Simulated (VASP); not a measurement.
Ba7Pd4O12 (a cell with a defect): single point with PBE

Ba7Pd4O12 (a cell with a defect):

```
Ba Pd O
1.0
     0.00000    0.00000    7.59848
     0.00000   -8.08138    0.00000
     6.60326    2.02034   -1.89962
Ba Pd O
7 4 12
Cartesian
  1.7683 -2.0794 1.7815
  4.6630 -3.9555 0.0188
  1.9164 -5.9685 1.9583
  4.4844 -0.0115 3.0287
  2.0503 -1.9105 5.6274
  4.6987 -4.0524 3.8785
  2.1114 -6.2112 5.8934
  -0.0775 -0.0606 0.0096
  -0.0550 -3.9739 -0.0920
  0.0010 0.0447 3.7644
  0.0406 -4.0634 3.8581
  -0.0737 -2.0088 -0.5217
  1.9218 -0.0540 0.1339
  4.6071 -2.2633 1.9718
  0.0540 -6.0471 0.2030
  2.0146 -3.9984 -0.0670
  4.5719 -5.8103 1.9125
  -0.0109 -2.0138 3.5538
  2.0152 -0.0262 3.6807
  4.5846 -2.0677 5.6349
  0.2291 -6.0554 4.1421
  2.0631 -3.9796 3.8377
  4.5767 -5.9777 5.6838
```

```json
{"Program": "VASP 6.6.1", "Task": "single point", "Functional": "PBE", "Potentials or basis": "VASP PAW PBE potentials, release 64 (Ba_sv, Pd, O)", "Cutoff": "520 eV", "k mesh": "2 × 2 × 2", "Occupations": "fermi-dirac, width 0.05 eV", "Spin": "no spin polarisation"}
```

```json
{
  "Pressure": "6.1 GPa",
  "Largest force": "1.785 eV/Å",
  "Band gap on the k mesh": "none (metal or under the smearing width)"
}
```

Forces on the atoms (eV/Å):
```
Ba   0.198  0.056 -0.098
Ba   0.016 -0.007 -0.026
Ba   0.134 -0.111 -0.070
Ba   0.435  0.051  1.730
Ba  -0.040 -0.022 -0.032
Ba   0.007  0.006 -0.052
Ba  -0.129  0.032 -0.006
Pd  -0.077  0.016 -0.059
Pd  -0.004 -0.016 -0.034
Pd  -0.046 -0.032 -0.073
Pd  -0.024  0.023 -0.120
O   -0.200 -0.008 -0.062
O   -0.080  0.012 -0.088
O   -0.019  0.132 -0.151
O   -0.046  0.000 -0.101
O   -0.057 -0.005 -0.042
O    0.020 -0.128 -0.148
O    0.026  0.000 -0.113
O   -0.149  0.021  0.065
O    0.088  0.131 -0.161
O   -0.104  0.001 -0.163
O   -0.060 -0.044 -0.029
O    0.112 -0.108 -0.168
```

Stress tensor (GPa, compression positive):
```
 7.00 -0.01 -1.21
-0.01  4.58 -0.02
-1.21 -0.02  6.58
```

Levels at points of the mesh, in eV from the Fermi level:
```csv
k point,band 89,band 90,band 91,band 92,band 93,band 94
"(0.00, 0.00, 0.00)",-0.16,-0.10,-0.04,0.28,0.78,1.01
"(0.50, 0.00, 0.00)",-0.20,-0.12,-0.03,0.05,0.78,0.99
"(0.00, 0.50, 0.00)",-0.20,-0.18,-0.04,0.00,1.97,2.06
"(0.50, 0.50, 0.00)",-0.19,-0.12,-0.06,-0.01,2.02,2.07
"(0.00, 0.00, 0.50)",-0.17,-0.12,-0.01,0.26,0.64,0.89
"(0.50, 0.00, 0.50)",-0.21,-0.14,-0.04,0.01,0.68,0.78
"(0.00, 0.50, 0.50)",-0.22,-0.16,-0.10,-0.03,1.95,2.00
"(0.50, 0.50, 0.50)",-0.16,-0.12,-0.08,-0.03,2.02,2.04
```

Wall time 20 min on 1 thread of Intel(R) Xeon(R) Platinum 8259CL CPU @ 2.50GHz (Skylake/Cascade Lake) (shared host), peak memory 0.59 GiB.

Caveat: the k mesh is coarse (spacing up to 0.48 Å⁻¹), so the values aren't converged. The run has no spin-orbit coupling, so splittings on Ba are missing.
